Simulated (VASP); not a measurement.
# LuP (Fm-3m) in VASP: a series of runs

The runs below take LuP through single point, with r2SCAN.

Everything below comes from runs of VASP 6.6.1. Logs are shortened: lines on timing, memory, paths and dates and some standing lists are left out, and cuts for length are marked.

## (1) The cell of the first run

Symmetry: Fm-3m, No. 225, cubic system. The conventional cell has a = 5.372 Å, b = 5.372 Å, c = 5.372 Å, α = 90.00°, β = 90.00°, γ = 90.00°. Lu (site symmetry m-3m) has 6 P at 2.69 Å within 3.5 Å. P (site symmetry m-3m) has 6 Lu at 2.69 Å within 3.5 Å.

## (2) Single point, r2SCAN

The input, POSCAR:

```
LuP
1.0
    0.0000000000      2.6861517247      2.6861517247
    2.6861517247      0.0000000000      2.6861517247
    2.6861517247      2.6861517247      0.0000000000
Lu P
1 1
Direct
    0.0000000000      0.0000000000      0.0000000000
    0.5000000000      0.5000000000      0.5000000000
```

The input, INCAR.step1:

```
SYSTEM = LuP
PREC = Accurate
ENCUT = 520
ISMEAR = 1
SIGMA = 0.1
LREAL = .FALSE.
LASPH = .TRUE.
NELM = 80
NBANDS = 22
GGA = PE
ALGO = Normal
EDIFF = 1E-4
LWAVE = .TRUE.
LCHARG = .FALSE.
```

The input, INCAR.step2:

```
SYSTEM = LuP
PREC = Accurate
ENCUT = 520
EDIFF = 1E-7
ISMEAR = 1
SIGMA = 0.1
LREAL = .FALSE.
LASPH = .TRUE.
NELM = 80
ALGO = Normal
ISIF = 2
LWAVE = .FALSE.
LCHARG = .FALSE.
METAGGA = R2SCAN
LMIXTAU = .TRUE.
NBANDS = 22
ISTART = 1
```

The input, KPOINTS:

```
regular mesh
0
G
  7 7 7
  0 0 0
```

Potentials or basis: VASP PAW PBE potentials, release 64 (Lu, P).

Run with:

```sh
> cat potpaw_PBE.64/Lu/POTCAR potpaw_PBE.64/P/POTCAR > POTCAR
> cp INCAR.step1 INCAR
> mpirun -np 1 vasp_std > vasp.out
> cp INCAR.step2 INCAR
> mpirun -np 1 vasp_std > vasp.out
```

OUTCAR:

```text
SYSTEM = LuP
   PREC = Accurate
   ENCUT = 520
   EDIFF = 1E-7
   ISMEAR = 1
   LREAL = .FALSE.
   LASPH = .TRUE.
   NELM = 80
   ISIF = 2
   METAGGA = R2SCAN
   ISTART = 1

 ion  position               nearest neighbor table
   1  0.000  0.000  0.000-   2 2.69   2 2.69   2 2.69   2 2.69   2 2.69   2 2.69
   2  0.500  0.500  0.500-   1 2.69   1 2.69   1 2.69   1 2.69   1 2.69   1 2.69

  LATTYP: Found a face centered cubic cell.
 ALAT       =     5.3723034494

  Lattice vectors:

 A1 = (   0.0000000000,   2.6861517247,   2.6861517247)
 A2 = (   2.6861517247,   0.0000000000,   2.6861517247)
 A3 = (   2.6861517247,   2.6861517247,   0.0000000000)

Analysis of symmetry for initial positions (statically):
=====================================================================
 Subroutine PRICEL returns:
 Original cell was already a primitive cell.

 Routine SETGRP: Setting up the symmetry group for a
 face centered cubic supercell.

 Subroutine GETGRP returns: Found 48 space group operations
 (whereof 48 operations were pure point group operations)
 out of a pool of 48 trial point group operations.

The static configuration has the point symmetry O_h .

Analysis of symmetry for dynamics (positions and initial velocities):
=====================================================================
 Subroutine PRICEL returns:
 Original cell was already a primitive cell.

 Routine SETGRP: Setting up the symmetry group for a
 face centered cubic supercell.

 Subroutine GETGRP returns: Found 48 space group operations
 (whereof 48 operations were pure point group operations)
 out of a pool of 48 trial point group operations.

The dynamic configuration has the point symmetry O_h .

 Subroutine INISYM returns: Found 48 space group operations
 (whereof 48 operations are pure point group operations),
 and found     1 'primitive' translations

----------------------------------------------------------------------------------------

                                     Primitive cell

  volume of cell :      38.7634

  direct lattice vectors                    reciprocal lattice vectors
     0.000000000  2.686151725  2.686151725    -0.186139895  0.186139895  0.186139895
     2.686151725  0.000000000  2.686151725     0.186139895 -0.186139895  0.186139895
     2.686151725  2.686151725  0.000000000     0.186139895  0.186139895 -0.186139895

  length of vectors
     3.798792200  3.798792200  3.798792200     0.322403755  0.322403755  0.322403755

  position of ions in fractional coordinates (direct lattice)
     0.000000000  0.000000000  0.000000000
     0.500000000  0.500000000  0.500000000

  ion indices of the primitive-cell ions
   primitive index   ion index
                 1           1
                 2           2

----------------------------------------------------------------------------------------

 KPOINTS: regular mesh

Automatic generation of k-mesh.
 Grid dimensions read from file:
 generate k-points for:    7    7    7

 Generating k-lattice:

  Cartesian coordinates                     Fractional coordinates (reciprocal lattice)
    -0.026591414  0.026591414  0.026591414     0.142857143  0.000000000  0.000000000
     0.026591414 -0.026591414  0.026591414     0.000000000  0.142857143  0.000000000
     0.026591414  0.026591414 -0.026591414     0.000000000  0.000000000  0.142857143

  Length of vectors
     0.046057679  0.046057679  0.046057679

  Shift w.r.t. Gamma in fractional coordinates (k-lattice)
     0.000000000  0.000000000  0.000000000

 Subroutine IBZKPT returns following result:
 ===========================================

 Found     20 irreducible k-points:

 Following reciprocal coordinates:
            Coordinates               Weight
  0.000000  0.000000  0.000000      1.000000
  0.142857  0.000000  0.000000      8.000000
  0.285714  0.000000  0.000000      8.000000
  0.428571  0.000000  0.000000      8.000000
  0.142857  0.142857  0.000000      6.000000
  0.285714  0.142857  0.000000     24.000000
[... 12 lines left out ...]
 -0.428571  0.428571  0.142857     24.000000
 -0.285714  0.428571  0.142857     24.000000
   k-points           NKPTS =     20   k-points in BZ     NKDIM =     20   number of bands    NBANDS=     22
   number of dos      NEDOS =    301   number of ions     NIONS =      2
   total plane-waves  NPLWV =  21952
   dimension x,y,z NGX =    28 NGY =   28 NGZ =   28
   dimension x,y,z NGXF=    56 NGYF=   56 NGZF=   56
   ions per type =               1   1
   NGX,Y,Z   is equivalent  to a cutoff of  12.25, 12.25, 12.25 a.u.
   NGXF,Y,Z  is equivalent  to a cutoff of  24.51, 24.51, 24.51 a.u.
 SYSTEM =  LuP
   PREC   = accura    normal or accurate (medium, high low for compatibility)
   ISTART =      1    job   : 0-new  1-cont  2-samecut
   ICHARG =      0    charge: 1-file 2-atom 10-const
   ISPIN  =      1    spin polarized calculation?
   LNONCOLLINEAR =      F non collinear calculations
   LSORBIT =      F    spin-orbit coupling
   LASPH  =      T    aspherical Exc in radial PAW
   ENCUT  =  520.0 eV  38.22 Ry    6.18 a.u.   7.06  7.06  7.06*2*pi/ulx,y,z
   NELM   =     80;   NELMIN=  2; NELMDL=  0     # of ELM steps
   EDIFF  = 0.1E-06   stopping-criterion for ELM
   LREAL  =      F    real-space projection
   EDIFFG = 0.1E-05   stopping-criterion for IOM
   NSW    =      0    number of steps for IOM
   IBRION =     -1    ionic relax: 0-MD 1-quasi-New 2-CG
   NFREE  =      0    steps in history (QN), initial steepest desc. (CG)
   ISIF   =      2    stress and relaxation
   ISYM   =      2    0-nonsym 1-usesym 2-fastsym
   POTIM  = 0.5000    time-step for ionic-motion
   TEBEG  =    0.0;   TEEND  =   0.0 temperature during run
   PSTRESS=    0.0 pullay stress
   NELECT =      30.0000    total number of electrons
   NUPDOWN=      -1.0000    fix difference up-down
   EMIN   =  10.00;   EMAX   =-10.00  energy-range for DOS
   EFERMI =   0.00;   METHOD = LEGACY
   ISMEAR =     1;   SIGMA  =   0.10  broadening in eV -4-tet -1-fermi 0-gaus
   EFERMI_NEDOS =   21; number of points for ismear=-14 and -15
   IALGO  =     38    algorithm
   IMIX   =      4    mixing-type and parameters
     AMIX     =   0.40;   BMIX     =  1.00
     AMIX_MAG =   1.60;   BMIX_MAG =  1.00
  volume/ion in A,a.u.               =      19.38       130.79
  Fermi-wavevector in a.u.,A,eV,Ry     =   1.503054  2.840361 30.737910  2.259173
  Thomas-Fermi vector in A             =   2.614215
   LORBIT       =      0    0 simple, 1 ext, 2 COOP (PROOUT), +10 PAW based schemes
   METAGGA = R2SCAN    functional components
   LHFCALC =     F    Hartree Fock is set to
   AEXX    =    0.0000 exact exchange contribution
   IVDW    =     0    specifies the selected vdW correction
   LEPSILON=     F    determine dielectric tensor
   LRPA    =     F    only Hartree local field effects (RPA)
 non-spin polarized calculation
 Methfessel and Paxton  Order N= 1 SIGMA  =   0.10
  energy-cutoff  :      520.00
  volume of cell :       38.76
 maximum number of plane-waves:      1051
   NGX = 15   NGY = 15   NGZ = 15

 number of electron      30.0000007 magnetization

 Free energy of the ion-electron system (eV)
  ---------------------------------------------------
  ext. energy  EPLUGINS =         0.00000000
  ---------------------------------------------------
  free energy    TOTEN  =       -50.52408741 eV

  energy without entropy =      -50.52337114  energy(sigma->0) =      -50.52384865

 E-fermi :   4.4782     XC(G=0): -12.1271

 val. band max:        4.4470777681   @ k =   0.1429   0.1429   0.0000
 cond. band min:       4.7527156573   @ k =   0.2857   0.2857   0.0000
 fundamental gap:      0.3056378892
 Fermi energy:         4.4782378889

 k-point     1 :       0.0000    0.0000    0.0000
  band No.  band energies     occupation
      1     -52.4759      2.00000
      2     -22.4546      2.00000
      3     -22.4546      2.00000
      4     -22.4546      2.00000
      5      -7.3413      2.00000
      6       0.1087      2.00000
[... 14 lines left out ...]
     21      10.6531      0.00000
     22      14.3059      0.00000

 k-point     2 :       0.1429    0.0000    0.0000
  band No.  band energies     occupation
      1     -52.4741      2.00000
      2     -22.5063      2.00000
      3     -22.4596      2.00000
      4     -22.4596      2.00000
      5      -7.0084      2.00000
      6       0.0910      2.00000
[... 14 lines left out ...]
     21      11.8584      0.00000
     22      15.2924      0.00000

 k-point     3 :       0.2857    0.0000    0.0000
  band No.  band energies     occupation
      1     -52.4702      2.00000
      2     -22.6197      2.00000
      3     -22.4709      2.00000
      4     -22.4708      2.00000
      5      -6.1280      2.00000
      6       0.0041      2.00000
[... 14 lines left out ...]
     21      13.0486      0.00000
     22      15.9455      0.00000

 k-point     4 :       0.4286    0.0000    0.0000
  band No.  band energies     occupation
      1     -52.4671      2.00000
      2     -22.7080      2.00000
      3     -22.4798      2.00000
      4     -22.4798      2.00000
      5      -5.1496      2.00000
      6      -0.6245      2.00000
[... 14 lines left out ...]
     21      12.9590      0.00000
     22      15.0211      0.00000

 k-point     5 :       0.1429    0.1429    0.0000
  band No.  band energies     occupation
      1     -52.4735      2.00000
      2     -22.5025      2.00000
      3     -22.4712      2.00000
      4     -22.4712      2.00000
      5      -6.9206      2.00000
      6       0.1017      2.00000
[... 14 lines left out ...]
     21      12.6715      0.00000
     22      15.6168      0.00000

 k-point     6 :       0.2857    0.1429    0.0000
  band No.  band energies     occupation
      1     -52.4704      2.00000
      2     -22.5849      2.00000
      3     -22.4865      2.00000
      4     -22.4820      2.00000
      5      -6.2930      2.00000
      6       0.0641      2.00000
[... 14 lines left out ...]
     21      13.9509      0.00000
     22      16.1425      0.00000

 k-point     7 :       0.4286    0.1429    0.0000
  band No.  band energies     occupation
      1     -52.4670      2.00000
      2     -22.6733      2.00000
      3     -22.5000      2.00000
      4     -22.4941      2.00000
      5      -5.4307      2.00000
      6      -0.1535      2.00000
[... 224 lines left out ...]
      6       0.1349      2.00000
[... 14 lines left out ...]
     21      13.1654      0.00000
     22      16.2546      0.00000

 k-point    17 :       0.4286    0.2857    0.1429
  band No.  band energies     occupation
      1     -52.4675      2.00000
      2     -22.6278      2.00000
      3     -22.5301      2.00000
      4     -22.4909      2.00000
      5      -5.7466      2.00000
      6       0.0475      2.00000
[... 14 lines left out ...]
     21      13.1421      0.00000
     22      15.5084      0.00000

 k-point    18 :      -0.4286    0.2857    0.1429
  band No.  band energies     occupation
      1     -52.4651      2.00000
      2     -22.6609      2.00000
      3     -22.5566      2.00000
      4     -22.5070      2.00000
      5      -5.2447      2.00000
      6       0.0036      2.00000
[... 14 lines left out ...]
     21      13.1939      0.00000
     22      15.4643      0.00000

 k-point    19 :      -0.4286    0.4286    0.1429
  band No.  band energies     occupation
      1     -52.4641      2.00000
      2     -22.6491      2.00000
      3     -22.5627      2.00000
      4     -22.5385      2.00000
      5      -5.4632      2.00000
      6       0.1294      2.00000
[... 14 lines left out ...]
     21      13.2087      0.00000
     22      15.8430      0.00000

 k-point    20 :      -0.2857    0.4286    0.1429
  band No.  band energies     occupation
      1     -52.4639      2.00000
      2     -22.6172      2.00000
      3     -22.6110      2.00000
      4     -22.5332      2.00000
      5      -5.2746      2.00000
      6       0.1165      2.00000
[... 14 lines left out ...]
     21      14.8457      0.00000
     22      15.8303      0.00000

------------------------ aborting loop because EDIFF is reached ----------------------------------------

  FORCE on cell =-STRESS in cart. coord.  units (eV):
  Direction    XX          YY          ZZ          XY          YZ          ZX
  --------------------------------------------------------------------------------------
  -------------------------------------------------------------------------------------
  Total        2.3184234      2.3184234      2.3184234      0.0000000      0.0000000     -0.0000000
  in kB       95.8256382     95.8256382     95.8256382      0.0000000      0.0000000     -0.0000000
  external PRESSURE =      95.8256382 kB  Pullay stress =       0.0000000 kB

 VOLUME and BASIS-vectors are now :
 -----------------------------------------------------------------------------
  energy-cutoff  :      520.00
  volume of cell :       38.76
      direct lattice vectors                 reciprocal lattice vectors
     0.000000000  2.686151725  2.686151725    -0.186139895  0.186139895  0.186139895
     2.686151725  0.000000000  2.686151725     0.186139895 -0.186139895  0.186139895
     2.686151725  2.686151725  0.000000000     0.186139895  0.186139895 -0.186139895

 POSITION                                       TOTAL-FORCE (eV/Angst)
 -----------------------------------------------------------------------------------
      0.00000      0.00000      0.00000         0.000000      0.000000     -0.000000
      2.68615      2.68615      2.68615        -0.000000      0.000000      0.000000
 -----------------------------------------------------------------------------------
    total drift:                               -0.000000      0.000000      0.000000

  FREE ENERGIE OF THE ION-ELECTRON SYSTEM (eV)
  ---------------------------------------------------
  free  energy   TOTEN  =       -50.5240874065 eV

  energy  without entropy=      -50.5233711427  energy(sigma->0) =      -50.52384865
```

Run time: 2.6 min. Hardware: 1 thread of AMD EPYC 7R13, shared host; peak memory 0.16 GiB.

What came out:

```yaml
Free_energy: -50.5241 eV
Pressure: 9.6 GPa
Band_gap_on_the_k_mesh: zero (bands 15 and 16 overlap by 1.22 eV)
```

Caveat: the cell stands under pressure; the PAW data sets were made with another functional, which shifts forces and pressure a little; spin-orbit coupling is left out, which moves the levels of the heavy elements.

(Part 1 of 2 ends here.)
